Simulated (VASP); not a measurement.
# BaO: what each functional gives, and what it costs, part 6 of 7

How does the gap of BaO depend on the functional? Left out of this account: 1 further run (bands with local mBJ: its energy ran away). LASPH is on for some levels and off for others; the table marks which. The start is a cell from a database of measured crystal structures.

VASP 6.6.1, plane waves and PAW; the level of theory is named at each step.

So far, least gap on mesh and path (eV): step 2 (bands, level LDA, k 4×4×4) 1.73; step 3 (bands, level PBE, k 4×4×4) 1.89; step 6 (bands, level HSE06, k 4×4×4) 3.19; step 8 (bands, level PBE0, k 4×4×4) 3.89; step 9 (bands, level PBE-EpsX, k 4×4×4) 3.75.

The database entry behind the starting cell differs from later determinations by our own check (about 0.7 % short), so it need not match the best structure at ambient conditions.

## (10) Bands with PBE + SOC

This step: PBE, spin-orbit coupling; plane waves and PAW (Ba_sv, O) (VASP 6.6.1).

Spin-orbit coupling needs spinors and the noncollinear program, where each band holds one electron.

Contents of INCAR:

```
SYSTEM = BaO
PREC = Accurate
ENCUT = 520
EDIFF = 1E-06
NELM = 100
ISMEAR = 0
SIGMA = 0.02
LREAL = .FALSE.
ALGO = Normal
GGA = PE
LNONCOLLINEAR = .TRUE.
MAGMOM = 0 0 0 0 0 0
NBANDS = 28
GGA_COMPAT = .FALSE.
LASPH = .TRUE.
LSORBIT = .TRUE.
LORBIT = 11
LWAVE = .FALSE.
LCHARG = .FALSE.
KPAR = 4
```

Contents of POSCAR:

```
BaO
1.0
    0.0000000000      2.7500000000      2.7500000000
    2.7500000000      0.0000000000      2.7500000000
    2.7500000000      2.7500000000      0.0000000000
Ba O
1 1
Direct
    0.0000000000      0.0000000000      0.0000000000
    0.5000000000      0.5000000000      0.5000000000
```

Contents of KPOINTS:

```
Automatic mesh
0
Gamma
6 6 6
0 0 0
```

Contents of KPOINTS_OPT:

```
Line mode
16
Line-mode
Reciprocal
  0.00000000   0.00000000   0.00000000 GAMMA
  0.50000000   0.00000000   0.50000000 X

  0.50000000   0.00000000   0.50000000 X
  0.50000000   0.25000000   0.75000000 W

  0.50000000   0.25000000   0.75000000 W
  0.37500000   0.37500000   0.75000000 K

  0.37500000   0.37500000   0.75000000 K
  0.00000000   0.00000000   0.00000000 GAMMA

  0.00000000   0.00000000   0.00000000 GAMMA
  0.50000000   0.50000000   0.50000000 L

  0.50000000   0.50000000   0.50000000 L
  0.62500000   0.25000000   0.62500000 U

  0.62500000   0.25000000   0.62500000 U
  0.50000000   0.25000000   0.75000000 W

  0.50000000   0.25000000   0.75000000 W
  0.50000000   0.50000000   0.50000000 L

  0.50000000   0.50000000   0.50000000 L
  0.37500000   0.37500000   0.75000000 K

  0.62500000   0.25000000   0.62500000 U
  0.50000000   0.00000000   0.50000000 X
```

The projector-augmented-wave data sets are Ba_sv and O (PBE family, release 64).

Run with:

```sh
$ mpirun -np 4 vasp_ncl
```

Numbers of over 12 decimals in the logs are rounded to 6 here.

The program printed:

```text
[... set-up lines as in an earlier step ...]
 entering main loop
       N       E                     dE             d eps       ncg     rms          rms(c)
DAV:   1     0.926210349330E+02    0.92621E+02   -0.76164E+03   896   0.105E+03
DAV:   2    -0.880695584148E+01   -0.10143E+03   -0.91974E+02  1264   0.226E+02
DAV:   3    -0.144658276596E+02   -0.56589E+01   -0.56020E+01  1156   0.525E+01
DAV:   4    -0.145946538999E+02   -0.12883E+00   -0.12869E+00  1164   0.686E+00
[...]
DAV:  12    -0.119654825797E+02   -0.35347E-05   -0.82428E-05   984   0.860E-02    0.217E-02
DAV:  13    -0.119654801553E+02    0.24244E-05   -0.28547E-05   924   0.524E-02    0.564E-03
DAV:  14    -0.119654802008E+02   -0.45441E-07   -0.13682E-06   888   0.119E-02
   1 F= -.11965480E+02 E0= -.11965480E+02  d E =-.543521E-25  mag=    -0.0000     0.0000     0.0000
 Start KPOINTS_OPT (optional k-point list driver)
k-point batch [1-16\160]
       N       E                     dE             ncg
DAV:   1    -0.201062221745E+03   -0.42160E+04      896
DAV:   2    -0.177935153179E+04   -0.15783E+04     1196
DAV:   3    -0.187642019337E+04   -0.97069E+02     1188
DAV:   4    -0.187893657563E+04   -0.25164E+01     1056
DAV:   5    -0.187896613540E+04   -0.29560E-01     1044
DAV:   6    -0.187896707039E+04   -0.93499E-03     1048
DAV:   7    -0.187896708974E+04   -0.19347E-04      944
DAV:   8    -0.187896709039E+04   -0.65936E-06      672
[...]
k-point batch [145-160\160]
       N       E                     dE             ncg
DAV:   1    -0.360943437262E+03   -0.96123E+04      896
DAV:   2    -0.182904031781E+04   -0.14681E+04     1268
DAV:   3    -0.190408647955E+04   -0.75046E+02     1108
DAV:   4    -0.190586284301E+04   -0.17764E+01     1324
DAV:   5    -0.190586996028E+04   -0.71173E-02     1132
DAV:   6    -0.190587016045E+04   -0.20017E-03     1288
DAV:   7    -0.190587016117E+04   -0.72181E-06      952
```

The job ended after 94 s (4 MPI ranks of Intel Xeon Platinum 8488C (Sapphire Rapids), shared host; peak memory 1.2 GiB; 5.7 min of CPU time).

Parts of OUTCAR (step 10):

```text
  Total        1.2620720      1.2620720      1.2620720      0.0000000      0.0000000      0.0000000
  in kB       48.6145904     48.6145904     48.6145904      0.0000000      0.0000000      0.0000000
  external PRESSURE =      48.6145904 kB  Pullay stress =       0.0000000 kB

 POSITION                                       TOTAL-FORCE (eV/Angst)
 -----------------------------------------------------------------------------------
      0.00000      0.00000      0.00000         0.000000      0.000000      0.000000
      2.75000      2.75000      2.75000        -0.000000     -0.000000     -0.000000
 -----------------------------------------------------------------------------------
    total drift:                                0.000000      0.000000      0.000000

  FREE ENERGIE OF THE ION-ELECTRON SYSTEM (eV)
  ---------------------------------------------------
  free  energy   TOTEN  =       -11.9654802008 eV

  energy  without entropy=      -11.9654802008  energy(sigma->0) =      -11.96548020

 magnetization (x)
# of ion       s       p       d       tot
------------------------------------------
    1       -0.000   0.000   0.000  -0.000
    2        0.000   0.000   0.000   0.000
--------------------------------------------------
tot         -0.000   0.000   0.000  -0.000

 magnetization (y)
# of ion       s       p       d       tot
------------------------------------------
    1       -0.000   0.000   0.000  -0.000
    2       -0.000   0.000   0.000  -0.000
--------------------------------------------------
tot         -0.000   0.000   0.000  -0.000

 magnetization (z)
# of ion       s       p       d       tot
------------------------------------------
    1       -0.000   0.000   0.000  -0.000
    2       -0.000   0.000   0.000  -0.000
--------------------------------------------------
tot         -0.000   0.000   0.000  -0.000

[... 1 part as in an earlier step ...]

[... 2 further parts left out ...]
[key lines of the parts left out:]
E-fermi :   2.2284
```

LASPH is switched on together with spin-orbit coupling, so the change from the scalar run holds both.

Electronic bands along the path, in eV, zero at the valence-band top; v1 is the highest filled band, c1 the lowest empty one:

```
          point     v4     v3     v2     v1    c1    c2    c3    c4
              Γ  -0.42  -0.42  -0.42  -0.42  3.57  3.57  4.57  4.57
0.53 of the way  -0.49  -0.49  -0.36  -0.36  2.73  2.73  5.39  5.39
              X  -0.16  -0.16   0.00   0.00  1.84  1.84  5.99  5.99
0.47 of the way  -0.34  -0.34  -0.08  -0.08  2.53  2.53  6.44  6.44
              W  -0.38  -0.38  -0.17  -0.17  4.53  4.53  4.54  4.54
0.53 of the way  -0.56  -0.56  -0.20  -0.20  3.60  3.60  5.83  5.83
              K  -0.85  -0.85  -0.20  -0.20  3.32  3.32  6.55  6.55
0.53 of the way  -1.37  -1.37  -0.53  -0.53  4.23  4.23  5.51  5.51
              Γ  -0.42  -0.42  -0.42  -0.42  3.57  3.57  4.57  4.57
0.47 of the way  -1.07  -1.07  -1.03  -1.03  4.37  4.37  5.54  5.54
              L  -1.64  -1.64  -1.63  -1.63  4.88  4.88  7.09  7.09
0.47 of the way  -1.40  -1.40  -1.09  -1.09  4.75  4.75  5.92  5.92
              U  -0.85  -0.85  -0.20  -0.20  3.32  3.32  6.55  6.55
0.53 of the way  -0.52  -0.52  -0.19  -0.19  3.68  3.68  5.66  5.66
              W  -0.38  -0.38  -0.17  -0.17  4.53  4.53  4.54  4.54
0.53 of the way  -1.14  -1.14  -1.02  -1.02  4.81  4.81  5.53  5.53
              L  -1.64  -1.64  -1.63  -1.63  4.88  4.88  7.09  7.09
0.47 of the way  -1.40  -1.40  -1.09  -1.09  4.75  4.75  5.92  5.92
              K  -0.85  -0.85  -0.20  -0.20  3.32  3.32  6.55  6.55
      jump to U  -0.85  -0.85  -0.20  -0.20  3.32  3.32  6.55  6.55
0.47 of the way  -0.41  -0.41  -0.07  -0.07  2.30  2.30  6.36  6.36
              X  -0.16  -0.16   0.00   0.00  1.84  1.84  5.99  5.99
```

Of the projections kept (Ba, O), the largest for each band there; the rest of the weight can lie on other orbitals:

```
point      v4      v3      v2      v1       c1       c2       c3       c4
    Γ  O 0.96  O 0.96  O 0.96  O 0.96  Ba 0.74  Ba 0.74  Ba 1.00  Ba 1.00
    X  O 0.90  O 0.90  O 0.84  O 0.84  Ba 1.00  Ba 1.00  Ba 0.84  Ba 0.84
    W  O 0.84  O 0.84  O 0.82  O 0.82  Ba 0.84  Ba 0.84  Ba 0.86  Ba 0.86
    K  O 0.85  O 0.85  O 0.83  O 0.83  Ba 0.85  Ba 0.85  Ba 0.81  Ba 0.81
    Γ  O 0.96  O 0.96  O 0.96  O 0.96  Ba 0.74  Ba 0.74  Ba 1.00  Ba 1.00
    L  O 0.82  O 0.82  O 0.82  O 0.82  Ba 0.54  Ba 0.54  Ba 0.83  Ba 0.83
```

The gap is 1.84 eV, direct at X. Against PBE that is -0.06 eV, on another mesh; this run took 2.4 times the core time.

## (11) Starting orbitals for the hybrid with PBE + SOC

Again a semilocal start for the hybrid that follows.

Edit INCAR of step 10 so:

```diff
@@ -3,3 +3,3 @@
 ENCUT = 520
-EDIFF = 1E-06
+EDIFF = 1E-05
 NELM = 100
@@ -17,3 +17,3 @@
 LORBIT = 11
-LWAVE = .FALSE.
+LWAVE = .TRUE.
 LCHARG = .FALSE.
```

POSCAR is that of step 10.

Contents of KPOINTS:

```
Automatic mesh
0
Gamma
4 4 4
0 0 0
```

Run with:

```sh
$ mpirun -np 4 vasp_ncl
```

The program printed:

```text
[... set-up lines as in an earlier step ...]
 entering main loop
       N       E                     dE             d eps       ncg     rms          rms(c)
DAV:   1     0.945969890745E+02    0.94597E+02   -0.77125E+03   448   0.106E+03
DAV:   2    -0.844294331017E+01   -0.10304E+03   -0.93025E+02   620   0.229E+02
DAV:   3    -0.144558591638E+02   -0.60129E+01   -0.59575E+01   584   0.542E+01
DAV:   4    -0.145953034000E+02   -0.13944E+00   -0.13937E+00   600   0.689E+00
DAV:   5    -0.145956683309E+02   -0.36493E-03   -0.36492E-03   532   0.406E-01    0.966E+00
DAV:   6    -0.121609101194E+02    0.24348E+01   -0.92763E+00   460   0.240E+01    0.631E+00
DAV:   7    -0.119801161430E+02    0.18079E+00   -0.86990E-01   516   0.698E+00    0.226E+00
DAV:   8    -0.119567167993E+02    0.23399E-01   -0.11225E-01   476   0.333E+00    0.588E-01
DAV:   9    -0.119608218353E+02   -0.41050E-02   -0.95290E-03   540   0.771E-01    0.196E-01
DAV:  10    -0.119620353737E+02   -0.12135E-02   -0.21182E-03   464   0.389E-01    0.776E-02
DAV:  11    -0.119619625391E+02    0.72835E-04   -0.16265E-04   516   0.119E-01    0.246E-02
DAV:  12    -0.119619682113E+02   -0.56721E-05   -0.80777E-05   492   0.848E-02
   1 F= -.11961968E+02 E0= -.11961968E+02  d E =-.726170E-16  mag=    -0.0000     0.0000    -0.0000
 writing wavefunctions
```

It took 19 s on 4 MPI ranks; peak memory 1.1 GiB.

OUTCAR, selected parts (step 11):

```text
   k-points           NKPTS =      8   k-points in BZ     NKDIM =      8   number of bands    NBANDS=     28

   NELECT =      16.0000    total number of electrons

 E-fermi :   2.2077

 k-point     1 :       0.0000    0.0000    0.0000
  band No.  band energies     occupation
    ...
     12       1.5662      1.00000
     13       1.6820      1.00000
     14       1.6820      1.00000
     15       1.6820      1.00000
     16       1.6820      1.00000
     17       5.6573      0.00000
     18       5.6573      0.00000
     19       6.6576      0.00000
     20       6.6576      0.00000
     21       6.6576      0.00000
    ...

  Total        1.2522292      1.2522292      1.2522292      0.0000000      0.0000000     -0.0000000
  in kB       48.2354501     48.2354501     48.2354501      0.0000000      0.0000000     -0.0000000
  external PRESSURE =      48.2354501 kB  Pullay stress =       0.0000000 kB

 POSITION                                       TOTAL-FORCE (eV/Angst)
 -----------------------------------------------------------------------------------
      0.00000      0.00000      0.00000        -0.000000     -0.000000     -0.000000
      2.75000      2.75000      2.75000         0.000000      0.000000      0.000000
 -----------------------------------------------------------------------------------
    total drift:                                0.000000      0.000000      0.000000

  FREE ENERGIE OF THE ION-ELECTRON SYSTEM (eV)
  ---------------------------------------------------
  free  energy   TOTEN  =       -11.9619682113 eV

  energy  without entropy=      -11.9619682113  energy(sigma->0) =      -11.96196821

 Spin-Orbit-Coupling matrix elements
 Ion:    1  E_soc:     -0.3907922
 Ion:    2  E_soc:     -0.0005522

 magnetization (x)
# of ion       s       p       d       tot
------------------------------------------
    1        0.000   0.000   0.000   0.000
    2        0.000  -0.000   0.000   0.000
--------------------------------------------------
tot          0.000  -0.000   0.000   0.000

 magnetization (y)
# of ion       s       p       d       tot
------------------------------------------
    1       -0.000  -0.000   0.000  -0.000
    2        0.000   0.000   0.000   0.000
--------------------------------------------------
tot         -0.000   0.000   0.000  -0.000

[... 8 parts as in an earlier step ...]

[... 9 further parts left out ...]
```

At this level the cell is under a pressure of 4.8 GPa, so at these settings it is away from equilibrium.

Numbers from this step:

```
SCF cycles                     : 12
irreducible k-points           : 8
free energy (TOTEN)            : -11.96 eV
Fermi energy                   : 2.208 eV
pressure                       : 4.824 GPa
gap on the k-mesh              : 1.823 eV
least direct gap on the k-mesh : 1.823 eV
```

On-site spin-orbit energy by atom:

```
atom  on-site spin-orbit energy (eV)
 Ba1                          -0.391
  O2                          -0.001
```

## (12) Bands with HSE06 + SOC

This step: HSE06, spin-orbit coupling; plane waves and PAW (Ba_sv, O) (VASP 6.6.1).

Contents of INCAR:

```
SYSTEM = BaO
PREC = Accurate
ENCUT = 520
EDIFF = 1E-06
NELM = 100
ISMEAR = 0
SIGMA = 0.02
LREAL = .FALSE.
ALGO = Normal
LHFCALC = .TRUE.
AEXX = 0.25
GGA = PE
HFSCREEN = 0.2
LASPH = .TRUE.
LNONCOLLINEAR = .TRUE.
MAGMOM = 0 0 0 0 0 0
NBANDS = 28
GGA_COMPAT = .FALSE.
LSORBIT = .TRUE.
PRECFOCK = Fast
LORBIT = 11
LWAVE = .FALSE.
LCHARG = .FALSE.
KPAR = 4
```

POSCAR is that of step 11.

KPOINTS is that of step 11.

Edit KPOINTS_OPT of step 10 so:

```diff
@@ -1,3 +1,3 @@
 Line mode
-16
+6
 Line-mode
```

The WAVECAR or CHGCAR of an earlier step is read.

Run with:

```sh
$ mpirun -np 4 vasp_ncl
```

The program printed:

```text
[... set-up lines as in an earlier step ...]
 entering main loop
       N       E                     dE             d eps       ncg     rms          rms(c)
DAV:   1    -0.140692277091E+02   -0.14069E+02   -0.20597E-01   472   0.523E+00    0.571E-01
DAV:   2    -0.140604951368E+02    0.87326E-02   -0.43232E-02   496   0.172E+00    0.439E-01
DAV:   3    -0.140607654165E+02   -0.27028E-03   -0.39001E-03   472   0.513E-01    0.328E-01
DAV:   4    -0.140598866820E+02    0.87873E-03   -0.11454E-03   492   0.274E-01    0.133E-01
DAV:   5    -0.140597787485E+02    0.10793E-03   -0.33822E-04   468   0.144E-01    0.645E-02
DAV:   6    -0.140597147961E+02    0.63952E-04   -0.23066E-05   492   0.550E-02    0.429E-02
DAV:   7    -0.140597047025E+02    0.10094E-04   -0.13880E-05   488   0.335E-02    0.279E-02
DAV:   8    -0.140597017648E+02    0.29376E-05   -0.51006E-06   464   0.195E-02    0.144E-02
DAV:   9    -0.140597014833E+02    0.28152E-06   -0.15004E-06   444   0.109E-02
   1 F= -.14059701E+02 E0= -.14059701E+02  d E =-.747853E-46  mag=    -0.0000    -0.0000    -0.0000
 Start KPOINTS_OPT (optional k-point list driver)
k-point batch [1-8\60]
       N       E                     dE             ncg
DAV:   1    -0.207156727361E+03   -0.29854E+04      448
DAV:   2    -0.105408221983E+04   -0.84693E+03      580
DAV:   3    -0.113263626332E+04   -0.78554E+02      600
DAV:   4    -0.113483283180E+04   -0.21966E+01      552
DAV:   5    -0.113487639688E+04   -0.43565E-01      544
DAV:   6    -0.113487751555E+04   -0.11187E-02      612
DAV:   7    -0.113487754933E+04   -0.33782E-04      516
DAV:   8    -0.113487754982E+04   -0.49000E-06      412
[...]
k-point batch [57-60\60]
       N       E                     dE             ncg
DAV:   1     0.226795506566E+04   -0.24005E+04      224
DAV:   2     0.187196135307E+04   -0.39599E+03      316
DAV:   3     0.184107600619E+04   -0.30885E+02      256
DAV:   4     0.184030157185E+04   -0.77443E+00      340
DAV:   5     0.184028603085E+04   -0.15541E-01      320
DAV:   6     0.184028592802E+04   -0.10283E-03      344
DAV:   7     0.184028592678E+04   -0.12441E-05      256
DAV:   8     0.184028592675E+04   -0.27334E-07      224
```

Elapsed: 16 min, on 4 MPI ranks; peak memory 1.5 GiB; 60 min of CPU time.

OUTCAR, selected parts (step 12):

```text
 POSITION                                       TOTAL-FORCE (eV/Angst)
 -----------------------------------------------------------------------------------
      0.00000      0.00000      0.00000        -0.000000      0.000000      0.000000
      2.75000      2.75000      2.75000         0.000000      0.000000     -0.000000
 -----------------------------------------------------------------------------------
    total drift:                                0.000000      0.000000      0.000000

  FREE ENERGIE OF THE ION-ELECTRON SYSTEM (eV)
  ---------------------------------------------------
  free  energy   TOTEN  =       -14.0597014833 eV

  energy  without entropy=      -14.0597014833  energy(sigma->0) =      -14.05970148

 magnetization (x)
# of ion       s       p       d       tot
------------------------------------------
    1        0.000   0.000   0.000   0.000
    2       -0.000   0.000   0.000  -0.000
--------------------------------------------------
tot         -0.000   0.000   0.000   0.000

 magnetization (y)
# of ion       s       p       d       tot
------------------------------------------
    1        0.000  -0.000   0.000  -0.000
    2       -0.000   0.000   0.000  -0.000
--------------------------------------------------
tot         -0.000   0.000   0.000  -0.000

 magnetization (z)
# of ion       s       p       d       tot
------------------------------------------
    1        0.000   0.000  -0.000  -0.000
    2       -0.000  -0.000   0.000  -0.000
--------------------------------------------------
tot         -0.000   0.000  -0.000  -0.000

[... 1 part as in an earlier step ...]

[... 2 further parts left out ...]
[key lines of the parts left out:]
E-fermi :   1.3260
```

The electronic bands at the labelled points (eV, zero at the valence-band top; v1 is the highest filled band, c1 the lowest empty one):

```
          point     v4     v3     v2     v1    c1    c2    c3    c4
              Γ  -0.47  -0.47  -0.47  -0.47  4.93  4.93  6.02  6.02
0.60 of the way  -0.52  -0.52  -0.35  -0.35  3.83  3.83  7.08  7.08
              X  -0.17  -0.17   0.00   0.00  3.13  3.13  7.51  7.51
0.40 of the way  -0.33  -0.33  -0.06  -0.06  3.66  3.66  7.89  7.89
              W  -0.40  -0.40  -0.17  -0.17  5.95  5.95  5.97  5.97
0.40 of the way  -0.50  -0.50  -0.20  -0.20  5.15  5.15  6.98  6.98
              K  -0.91  -0.91  -0.20  -0.20  4.67  4.67  8.08  8.08
0.60 of the way  -1.35  -1.35  -0.57  -0.57  5.59  5.59  6.65  6.65
              Γ  -0.47  -0.47  -0.47  -0.47  4.93  4.93  6.02  6.02
0.40 of the way  -1.03  -1.03  -0.97  -0.97  5.76  5.76  6.57  6.57
              L  -1.78  -1.78  -1.75  -1.75  6.34  6.34  8.72  8.72
0.40 of the way  -1.57  -1.57  -1.31  -1.31  6.28  6.28  7.57  7.57
              U  -0.91  -0.91  -0.20  -0.20  4.67  4.67  8.08  8.08
0.60 of the way  -0.50  -0.50  -0.20  -0.20  5.15  5.15  6.98  6.98
              W  -0.40  -0.40  -0.17  -0.17  5.95  5.95  5.97  5.97
0.60 of the way  -1.37  -1.37  -1.25  -1.25  6.29  6.29  7.26  7.26
              L  -1.78  -1.78  -1.75  -1.75  6.34  6.34  8.72  8.72
0.40 of the way  -1.57  -1.57  -1.31  -1.31  6.28  6.28  7.57  7.57
              K  -0.91  -0.91  -0.20  -0.20  4.67  4.67  8.08  8.08
      jump to U  -0.91  -0.91  -0.20  -0.20  4.67  4.67  8.08  8.08
0.60 of the way  -0.33  -0.33  -0.04  -0.04  3.40  3.40  7.74  7.74
              X  -0.17  -0.17   0.00   0.00  3.13  3.13  7.51  7.51
```

Of the projections kept (Ba, O), the largest for each band there; the rest of the weight can lie on other orbitals:

```
point      v4      v3      v2      v1       c1       c2       c3       c4
    Γ  O 0.95  O 0.95  O 0.95  O 0.95  Ba 0.74  Ba 0.74  Ba 1.00  Ba 1.00
    X  O 0.89  O 0.89  O 0.83  O 0.83  Ba 1.00  Ba 1.00  Ba 0.84  Ba 0.84
    W  O 0.83  O 0.83  O 0.82  O 0.82  Ba 0.86  Ba 0.86  Ba 0.88  Ba 0.88
    K  O 0.85  O 0.85  O 0.82  O 0.82  Ba 0.88  Ba 0.88  Ba 0.82  Ba 0.82
    Γ  O 0.95  O 0.95  O 0.95  O 0.95  Ba 0.74  Ba 0.74  Ba 1.00  Ba 1.00
    L  O 0.83  O 0.83  O 0.83  O 0.83  Ba 0.57  Ba 0.57  Ba 0.85  Ba 0.85
```

The gap is 3.13 eV, direct at X. Against HSE06 that is -0.06 eV; this run took 4.1 times the core time.

[end of part 6 of 7]

[Lines on the potential files, build, host, timing and source positions are cut from VASP's logs without a mark.]

[Logs are printed without paths, hosts, clocks, repeated set-up lines and the standing remarks that a program may print on its own settings, such as how far it seeks lower states.]

[Hosts, paths, dates, database ids (printed as entryN), source tags and the programs' standing remarks are cut or masked in the printed files.]

[A measured line is paired with the nearest computed mode of its activity, which favours agreement.]

[In band tables of VASP the shares of atoms and orbitals are scaled to a sum of 1 inside the atoms' spheres.]
